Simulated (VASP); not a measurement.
The system is InRh.

```
In Rh
1.0
     3.19600    0.00000    0.00000
     0.00000    3.19600    0.00000
     0.00000    0.00000    3.19600
In Rh
1 1
Direct
  0.50000 0.50000 0.50000
  0.00000 0.00000 0.00000
```

* Program: VASP 6.6.1
* Task: relaxation of cell and atoms
* Functional: PBE
* Potentials or basis: VASP PAW PBE potentials, release 64 (In_d, Rh_pv)
* Cutoff: 600 eV
* k mesh: 14 × 14 × 14
* Occupations: gaussian, width 0.1 eV
* Spin: no spin polarisation

At the start: pressure 6.5 GPa; volume 16.32 Å³/atom.

Q: How do energy, volume and symmetry change on relaxing?

A: Over 6 steps the energy falls by 12.6 meV/atom and the volume is 16.97 Å³/atom (+3.9 %); space group Pm-3m (No. 221, to 0.05 Å).

Step by step:
```csv
step,energy change (eV),largest force (eV/Å),pressure (GPa),volume (Å³)
1,0.0000,0.0000,6.47,32.65
2,0.0207,0.0000,-7.21,35.86
3,-0.0252,0.0000,-0.05,33.96
4,-0.0252,0.0000,0.07,33.93
5,-0.0252,0.0000,0.06,33.93
6,-0.0252,0.0000,0.01,33.93
```

Final structure:
```
In Rh
1.0
     3.23741    0.00000    0.00000
     0.00000    3.23741    0.00000
     0.00000    0.00000    3.23741
In Rh
1 1
Direct
  0.50000 0.50000 0.50000
  0.00000 0.00000 0.00000
```

Cost: the PBE cell relaxation behind this (2 atoms in its input) took 3 min of wall time on one MPI rank of Intel Xeon Platinum 8259CL (Skylake/Cascade Lake). The command was `mpirun -np 1 vasp_std > vasp.out`. The host was shared with other jobs, which can slow a run.
